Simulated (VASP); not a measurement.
# CsGdO3 (Pm-3m) in VASP: notebook, part 2 of 2

VASP 6.6.1. The steps go on from the part before.

## 3. Single point, LDA+U, collinear spin, ferromagnetic start

The input, INCAR:

```
  ALGO = Normal
  EDIFF = 1E-6
  ENCUT = 520
  GGA = CA
  ISIF = 2
  ISMEAR = 0
  ISPIN = 2
  LASPH = T
  LCHARG = F
  LDAU = T
  LDAUJ = 0 0 0
  LDAUL = -1 3 -1
  LDAUPRINT = 1
  LDAUTYPE = 2
  LDAUU = 0 3 0
  LMAXMIX = 6
  LORBIT = 11
  LREAL = F
  LWAVE = F
  MAGMOM = 0 9.1 0 0 0
  NBANDS = 34
  NELM = 150
  PREC = Accurate
  SIGMA = 0.1
```

The input, KPOINTS:

```
k-points
0
Gamma
  6 6 6
```

The input, POSCAR:

```
CsGdO3
1.0
    4.5454550000      0.0000000000      0.0000000000
    0.0000000000      4.5454550000      0.0000000000
    0.0000000000      0.0000000000      4.5454550000
Cs Gd O
1 1 3
Direct
    0.0000000000      0.0000000000      0.0000000000
    0.5000000000      0.5000000000      0.5000000000
    0.5000000000      0.5000000000      0.0000000000
    0.5000000000      0.0000000000      0.5000000000
    0.0000000000      0.5000000000      0.5000000000
```

Potentials or basis: VASP PAW PBE potentials, release 64 (Cs_sv, Gd, O).

Command:

```console
$ cat potpaw_PBE.64/Cs_sv/POTCAR potpaw_PBE.64/Gd/POTCAR potpaw_PBE.64/O/POTCAR > POTCAR
$ mpirun -np 1 vasp_std > vasp.out
```

OUTCAR:

```text
EDIFF = 1E-6
   ENCUT = 520
   GGA = CA
   ISIF = 2
   ISMEAR = 0
   ISPIN = 2
   LASPH = T
   LORBIT = 11
   LREAL = F
   NELM = 150
   PREC = Accurate

 ion  position               nearest neighbor table
   1  0.000  0.000  0.000-
   2  0.500  0.500  0.500-   3 2.27   4 2.27   5 2.27   3 2.27   4 2.27   5 2.27
   3  0.500  0.500  0.000-   2 2.27   2 2.27
   4  0.500  0.000  0.500-   2 2.27   2 2.27
   5  0.000  0.500  0.500-   2 2.27   2 2.27

  LATTYP: Found a simple cubic cell.
 ALAT       =     4.5454550000

  Lattice vectors:

 A1 = (   4.5454550000,   0.0000000000,   0.0000000000)
 A2 = (   0.0000000000,   4.5454550000,   0.0000000000)
 A3 = (   0.0000000000,   0.0000000000,   4.5454550000)

Analysis of symmetry for initial positions (statically):
=====================================================================
 Subroutine PRICEL returns:
 Original cell was already a primitive cell.

 Routine SETGRP: Setting up the symmetry group for a
 simple cubic supercell.

 Subroutine GETGRP returns: Found 48 space group operations
 (whereof 48 operations were pure point group operations)
 out of a pool of 48 trial point group operations.

The static configuration has the point symmetry O_h .

Analysis of symmetry for dynamics (positions and initial velocities):
=====================================================================
 Subroutine PRICEL returns:
 Original cell was already a primitive cell.

 Routine SETGRP: Setting up the symmetry group for a
 simple cubic supercell.

 Subroutine GETGRP returns: Found 48 space group operations
 (whereof 48 operations were pure point group operations)
 out of a pool of 48 trial point group operations.

The dynamic configuration has the point symmetry O_h .

Analysis of structural, dynamic, and magnetic symmetry:
=====================================================================
 Subroutine PRICEL returns:
 Original cell was already a primitive cell.

 Routine SETGRP: Setting up the symmetry group for a
 simple cubic supercell.

 Subroutine GETGRP returns: Found 48 space group operations
 (whereof 48 operations were pure point group operations)
 out of a pool of 48 trial point group operations.

The overall configuration has the point symmetry O_h .
[... 173 lines left out ...]
  o =  0.0274  v =  0.0000  0.0000  0.0000  0.0000  0.0000  0.0000  0.0000  0.0000 -0.0000  0.0000 -0.0000  0.6124 -0.0000 -0.7906      0.0000  0.0000  0.0000  0.0000  0.0000  0.0000  0.0000  0.0000  0.0000  0.0000  0.0000  0.0000  0.0000  0.0000
  o =  0.0274  v =  0.0000  0.0000  0.0000  0.0000  0.0000  0.0000  0.0000 -0.7906  0.0000 -0.6124  0.0000  0.0000 -0.0000 -0.0000      0.0000  0.0000  0.0000  0.0000  0.0000  0.0000  0.0000  0.0000  0.0000  0.0000  0.0000  0.0000  0.0000  0.0000
  o =  0.0274  v =  0.0000  0.0000  0.0000  0.0000  0.0000  0.0000  0.0000  0.0000 -0.0000 -0.0000 -1.0000 -0.0000 -0.0000  0.0000      0.0000  0.0000  0.0000  0.0000  0.0000  0.0000  0.0000  0.0000  0.0000  0.0000  0.0000  0.0000  0.0000  0.0000
  o =  0.9755  v =  0.0000 -0.0000 -0.0000  1.0000  0.0001  0.0000 -0.0001  0.0000  0.0000  0.0000  0.0000  0.0000  0.0000  0.0000      0.0000  0.0000  0.0000  0.0000  0.0000  0.0000  0.0000  0.0000  0.0000  0.0000  0.0000  0.0000  0.0000  0.0000
  o =  0.9755  v = -0.7906  0.0000 -0.6124 -0.0000 -0.0000 -0.0000  0.0000  0.0000  0.0000  0.0000  0.0000  0.0000  0.0000  0.0000      0.0000  0.0000  0.0000  0.0000  0.0000  0.0000  0.0000  0.0000  0.0000  0.0000  0.0000  0.0000  0.0000  0.0000
  o =  0.9755  v =  0.0000  0.0000 -0.0000 -0.0001  0.6124 -0.0000 -0.7906  0.0000  0.0000  0.0000  0.0000  0.0000  0.0000  0.0000      0.0000  0.0000  0.0000  0.0000  0.0000  0.0000  0.0000  0.0000  0.0000  0.0000  0.0000  0.0000  0.0000  0.0000
  o =  0.9891  v =  0.0000 -1.0000 -0.0000 -0.0000  0.0000  0.0000  0.0000  0.0000  0.0000  0.0000  0.0000  0.0000  0.0000  0.0000      0.0000  0.0000  0.0000  0.0000  0.0000  0.0000  0.0000  0.0000  0.0000  0.0000  0.0000  0.0000  0.0000  0.0000
  o =  0.9894  v =  0.0000 -0.0000  0.0000  0.0000  0.0000 -1.0000  0.0000  0.0000  0.0000  0.0000  0.0000  0.0000  0.0000  0.0000      0.0000  0.0000  0.0000  0.0000  0.0000  0.0000  0.0000  0.0000  0.0000  0.0000  0.0000  0.0000  0.0000  0.0000
  o =  0.9894  v = -0.6124  0.0000  0.7906  0.0000  0.0000  0.0000 -0.0000  0.0000  0.0000  0.0000  0.0000  0.0000  0.0000  0.0000      0.0000  0.0000  0.0000  0.0000  0.0000  0.0000  0.0000  0.0000  0.0000  0.0000  0.0000  0.0000  0.0000  0.0000
  o =  0.9894  v =  0.0000 -0.0000  0.0000  0.0000 -0.7906 -0.0000 -0.6124  0.0000  0.0000  0.0000  0.0000  0.0000  0.0000  0.0000      0.0000  0.0000  0.0000  0.0000  0.0000  0.0000  0.0000  0.0000  0.0000  0.0000  0.0000  0.0000  0.0000  0.0000

 number of electron      45.0000011 magnetization       5.0001378

 Free energy of the ion-electron system (eV)
  ---------------------------------------------------
  ext. energy  EPLUGINS =         0.00000000
  ---------------------------------------------------
  free energy    TOTEN  =       -38.96234752 eV

  energy without entropy =      -38.92783508  energy(sigma->0) =      -38.94509130

 E-fermi :  -0.0532     XC(G=0): -10.2983

 val. band max:       -0.0566576023   @ k =   0.5000   0.3333   0.1667
 cond. band min:      -0.0485241605   @ k =   0.3333   0.1667   0.1667
 fundamental gap:      0.0081334418
 Fermi energy:        -0.0532258696

 spin component 1

 k-point     1 :       0.0000    0.0000    0.0000
  band No.  band energies     occupation
      1     -41.7784      1.00000
      2     -19.4817      1.00000
      3     -19.4817      1.00000
      4     -19.4817      1.00000
      5     -18.8448      1.00000
      6     -15.0711      1.00000
[... 729 lines left out ...]
     33       8.1493      0.00000
     34      10.8154      0.00000
 Fermi energy:        -0.0532258696

 spin component 2

 k-point     1 :       0.0000    0.0000    0.0000
  band No.  band energies     occupation
      1     -38.9745      1.00000
      2     -18.8743      1.00000
      3     -17.5441      1.00000
      4     -17.5441      1.00000
      5     -17.5441      1.00000
      6     -15.8843      1.00000
[... 729 lines left out ...]
     33       8.6451      0.00000
     34      10.9664      0.00000

------------------------ aborting loop because EDIFF is reached ----------------------------------------

  FORCE on cell =-STRESS in cart. coord.  units (eV):
  Direction    XX          YY          ZZ          XY          YZ          ZX
  --------------------------------------------------------------------------------------
  -------------------------------------------------------------------------------------
  Total       -2.6267440     -2.6267440     -2.6267440     -0.0000000     -0.0000000      0.0000000
  in kB      -44.8121982    -44.8121982    -44.8121982     -0.0000000     -0.0000000      0.0000000
  external PRESSURE =     -44.8121982 kB  Pullay stress =       0.0000000 kB

 VOLUME and BASIS-vectors are now :
 -----------------------------------------------------------------------------
  energy-cutoff  :      520.00
  volume of cell :       93.91
      direct lattice vectors                 reciprocal lattice vectors
     4.545455000  0.000000000  0.000000000     0.219999978  0.000000000  0.000000000
     0.000000000  4.545455000  0.000000000     0.000000000  0.219999978  0.000000000
     0.000000000  0.000000000  4.545455000     0.000000000  0.000000000  0.219999978

 POSITION                                       TOTAL-FORCE (eV/Angst)
 -----------------------------------------------------------------------------------
      0.00000      0.00000      0.00000         0.000000      0.000000      0.000000
      2.27273      2.27273      2.27273         0.000000      0.000000      0.000000
      2.27273      2.27273      0.00000         0.000000      0.000000      0.000000
      2.27273      0.00000      2.27273         0.000000      0.000000      0.000000
      0.00000      2.27273      2.27273         0.000000      0.000000      0.000000
 -----------------------------------------------------------------------------------
    total drift:                                0.000000      0.000000      0.000000

  FREE ENERGIE OF THE ION-ELECTRON SYSTEM (eV)
  ---------------------------------------------------
  free  energy   TOTEN  =       -38.9623475196 eV

  energy  without entropy=      -38.9278350798  energy(sigma->0) =      -38.94509130

 total charge

# of ion       s       p       d       f       tot
--------------------------------------------------
    1        1.886   4.657   0.048   0.000   6.592
    2        2.034   5.633   0.519   6.980  15.167
    3        1.569   3.277   0.000   0.000   4.846
    4        1.569   3.277   0.000   0.000   4.846
    5        1.569   3.277   0.000   0.000   4.846
--------------------------------------------------
tot          8.629  20.121   0.568   6.980  36.298

 magnetization (x)

# of ion       s       p       d       f       tot
--------------------------------------------------
    1        0.001  -0.019   0.004   0.000  -0.014
    2        0.001  -0.080   0.071   6.774   6.766
    3       -0.008  -0.525   0.000   0.000  -0.533
    4       -0.008  -0.525   0.000   0.000  -0.533
    5       -0.008  -0.525   0.000   0.000  -0.533
--------------------------------------------------
tot         -0.021  -1.673   0.074   6.774   5.154
```

It took 21 min on 1 thread of Oxide Virtual Turin-like, shared host; peak memory 0.24 GiB.

What came out:

```yaml
Free_energy: -38.9623 eV
Pressure: -4.5 GPa
Band_gap_on_the_k_mesh: zero (filled and empty bands overlap)
Net_moment: 5.00 μB per cell
Site_moments: Cs -0.01; Gd +6.77; O -0.53 μB
Valence_electrons_inside_the_program's_atomic_spheres: Cs 6.59; Gd 15.17; O 4.85
```

Eigenvalues of the final occupation matrices:
| site | spin | trace | eigenvalues |
| --- | --- | --- | --- |
| site 2 f | 1 | 6.88 | 0.98 0.98 0.98 0.99 0.99 0.99 0.99 |
| site 2 f | 2 | 0.11 | 0.00 0.01 0.01 0.01 0.03 0.03 0.03 |

Caveat: the cell stands under tension; the PAW data sets were made with another functional, which shifts forces and pressure a little; spin-orbit coupling is left out, which moves the levels of the heavy elements; a cell with one magnetic atom can't hold antiferromagnetic order, which such compounds often take.

## 4. Single point, LDA+U, collinear spin, ferromagnetic start

The input, INCAR:

```
SYSTEM = CsGdO3
PREC     = Accurate       ! precision mode
ENCUT    = 520            ! plane-wave cutoff, eV
EDIFF    = 1E-7           ! SCF threshold, eV
ISMEAR   = 0              ! smearing method
SIGMA    = 0.1            ! smearing width, eV
LREAL    = .False.        ! projectors in reciprocal space
LASPH    = .True.         ! aspherical terms in the spheres
NELM     = 150            ! most SCF steps
ALGO     = Normal         ! electronic algorithm
ISIF     = 2              ! what is computed and relaxed
LWAVE    = .False.        ! write WAVECAR
LCHARG   = .False.        ! write CHGCAR
ISPIN    = 2              ! spin polarisation
MAGMOM   = 0 9.1 0 0 0    ! initial moments
LORBIT   = 11             ! projections on sites
LMAXMIX  = 6              ! l up to which the mixer works
LDAU     = .True.         ! DFT+U
LDAUTYPE = 2            
LDAUL    = -1 3 -1        ! shell
LDAUU    = 0 5 0          ! U, eV
LDAUJ    = 0 0 0        
LDAUPRINT= 1            
GGA      = CA             ! functional
NBANDS   = 34             ! bands
```

The input, KPOINTS:

```
regular mesh
0
Gamma
  6 6 6
  0 0 0
```

POSCAR is that of step 3.

Command:

```console
$ cat potpaw_PBE.64/Cs_sv/POTCAR potpaw_PBE.64/Gd/POTCAR potpaw_PBE.64/O/POTCAR > POTCAR
$ mpirun -np 1 vasp_std > vasp.out
```

Run time: 21 min. Hardware: 1 thread of Oxide Virtual Turin-like, shared host; peak memory 0.24 GiB.

It converged, with:

* Free energy: -38.7719 eV
* Pressure: -3.7 GPa
* Band gap on the k mesh: zero (filled and empty bands overlap)
* Net moment: 5.00 μB per cell
* Site moments: Cs -0.01; Gd +6.82; O -0.55 μB
* Valence electrons inside the program's atomic spheres: Cs 6.59; Gd 15.18; O 4.85

Levels at points of the mesh, in eV from the Fermi level:
Spin up:
```csv
k point,band 23,band 24,band 25,band 26,band 27,band 28
"(0.00, 0.00, 0.00)",-0.17,-0.17,0.51,0.51,0.51,5.09
"(0.50, 0.00, 0.00)",-0.62,-0.62,-0.49,0.38,0.38,5.46
"(0.50, 0.50, 0.00)",-1.10,-0.01,-0.01,0.20,0.36,6.80
"(0.50, 0.50, 0.50)",-1.01,-1.01,0.39,0.39,0.39,7.42
```
Spin down:
| k point | band 17 | band 18 | band 19 | band 20 | band 21 | band 22 | band 23 | band 24 |
| --- | --- | --- | --- | --- | --- | --- | --- | --- |
| (0.00, 0.00, 0.00) | -0.98 | -0.63 | -0.63 | -0.63 | 5.64 | 5.64 | 5.64 | 5.74 |
| (0.50, 0.00, 0.00) | -1.37 | -1.37 | -0.65 | -0.65 | 5.71 | 5.78 | 5.78 | 5.83 |
| (0.50, 0.50, 0.00) | -0.96 | -0.96 | -0.67 | -0.62 | 5.71 | 5.71 | 5.75 | 5.77 |
| (0.50, 0.50, 0.50) | -1.62 | -0.60 | -0.60 | -0.60 | 5.60 | 5.60 | 5.60 | 5.71 |

Eigenvalues of the final occupation matrices:
```
    site  spin  trace                         eigenvalues
site 2 f     1   6.91  0.98 0.98 0.98 0.99 0.99 0.99 0.99
site 2 f     2   0.08  0.00 0.01 0.01 0.01 0.02 0.02 0.02
```

Caveat: the cell stands under tension; the PAW data sets were made with another functional, which shifts forces and pressure a little; spin-orbit coupling is left out, which moves the levels of the heavy elements; a cell with one magnetic atom can't hold antiferromagnetic order, which such compounds often take.

## 5. Single point, LDA+U, collinear spin, ferromagnetic start

The input, INCAR:

```
SYSTEM = CsGdO3
PREC = Accurate
ENCUT = 520
EDIFF = 1E-6
ISMEAR = 0
SIGMA = 0.1
LREAL = .FALSE.
LASPH = .TRUE.
NELM = 150
ALGO = Normal
ISIF = 2
LWAVE = .FALSE.
LCHARG = .TRUE.
ISPIN = 2
MAGMOM = 0 9.1 0 0 0
LORBIT = 11
LMAXMIX = 6
LDAU = .TRUE.
LDAUTYPE = 2
LDAUL = -1 3 -1
LDAUU = 0 7 0
LDAUJ = 0 0 0
LDAUPRINT = 1
GGA = CA
LELF = .TRUE.
LVHAR = .TRUE.
NBANDS = 34
```

The input, KPOINTS:

```
Automatic mesh
0
G
  6 6 6
  0 0 0
```

POSCAR is that of step 4.

Command:

```console
$ cat potpaw_PBE.64/Cs_sv/POTCAR potpaw_PBE.64/Gd/POTCAR potpaw_PBE.64/O/POTCAR > POTCAR
$ mpirun -np 1 vasp_std > vasp.out
```

Run time: 13 min. Hardware: 1 thread of Oxide Virtual Turin-like, shared host; peak memory 0.23 GiB.

The run converged. Its results:

| Property | Result |
| --- | --- |
| Free energy | -38.6209 eV |
| Pressure | -3.2 GPa |
| Band gap on the k mesh | zero (filled and empty bands overlap) |
| Net moment | 5.00 μB per cell |
| Site moments | Cs -0.02; Gd +6.85; O -0.56 μB |
| Valence electrons inside the program's atomic spheres | Cs 6.59; Gd 15.18; O 4.85 |

Levels at points of the mesh, in eV from the Fermi level:
Spin up:
```
           k point  band 21  band 22  band 23  band 24  band 25  band 26  band 27  band 28  band 29  band 30
(0.00, 0.00, 0.00)    -0.29    -0.17    -0.17    -0.17     0.48     0.48     0.48     5.11     5.11     5.11
(0.50, 0.00, 0.00)    -0.67    -0.67    -0.60    -0.60    -0.50     0.35     0.35     5.49     7.05     7.05
(0.50, 0.50, 0.00)    -2.12    -1.08    -1.08    -0.01    -0.01     0.18     0.38     6.83     6.83     7.44
(0.50, 0.50, 0.50)    -2.29    -0.99    -0.99    -0.99     0.41     0.41     0.41     7.42     7.42     7.42
```
Spin down:
```
           k point  band 17  band 18  band 19  band 20  band 21  band 22  band 23  band 24
(0.00, 0.00, 0.00)    -0.97    -0.57    -0.57    -0.57     5.66     5.66     5.66     5.75
(0.50, 0.00, 0.00)    -1.36    -1.36    -0.59    -0.59     6.16     6.76     6.85     6.85
(0.50, 0.50, 0.00)    -0.95    -0.95    -0.62    -0.62     6.79     6.79     6.84     6.86
(0.50, 0.50, 0.50)    -1.61    -0.60    -0.60    -0.60     6.51     6.51     6.51     6.78
```

Eigenvalues of the final occupation matrices:
```csv
site,spin,trace,eigenvalues
site 2 f,1,6.93,0.99 0.99 0.99 0.99 0.99 0.99 0.99
site 2 f,2,0.07,0.00 0.00 0.01 0.01 0.02 0.02 0.02
```

Caveat: the cell stands under tension; the PAW data sets were made with another functional, which shifts forces and pressure a little; spin-orbit coupling is left out, which moves the levels of the heavy elements; a cell with one magnetic atom can't hold antiferromagnetic order, which such compounds often take. The state reached can hang on the start; a lower one may exist.

## 6. Summary

| U | gap on the mesh (eV) | pressure (GPa) | moment (μB) |
| --- | --- | --- | --- |
| Gd f U = 1.0 eV | none | -5.6 | 5.00 |
| Gd f U = 3.0 eV | none | -4.5 | 5.00 |
| Gd f U = 5.0 eV | none | -3.7 | 5.00 |
| Gd f U = 7.0 eV | none | -3.2 | 5.00 |

Alike in all rows: task single point; level LDA+U; potentials or basis VASP PAW PBE potentials, release 64 (Cs_sv, Gd, O); spin collinear, ferromagnetic start; cell as given; k mesh 6 × 6 × 6; cutoff (eV) 520; smearing gaussian 0.1 eV.

Caveats: the cell stands under tension; the PAW data sets were made with another functional, which shifts forces and pressure a little; spin-orbit coupling is left out, which moves the levels of the heavy elements; a cell with one magnetic atom can't hold antiferromagnetic order, which such compounds often take.

Total energies depend on the potentials used, so only differences within one code and one set of settings carry meaning.
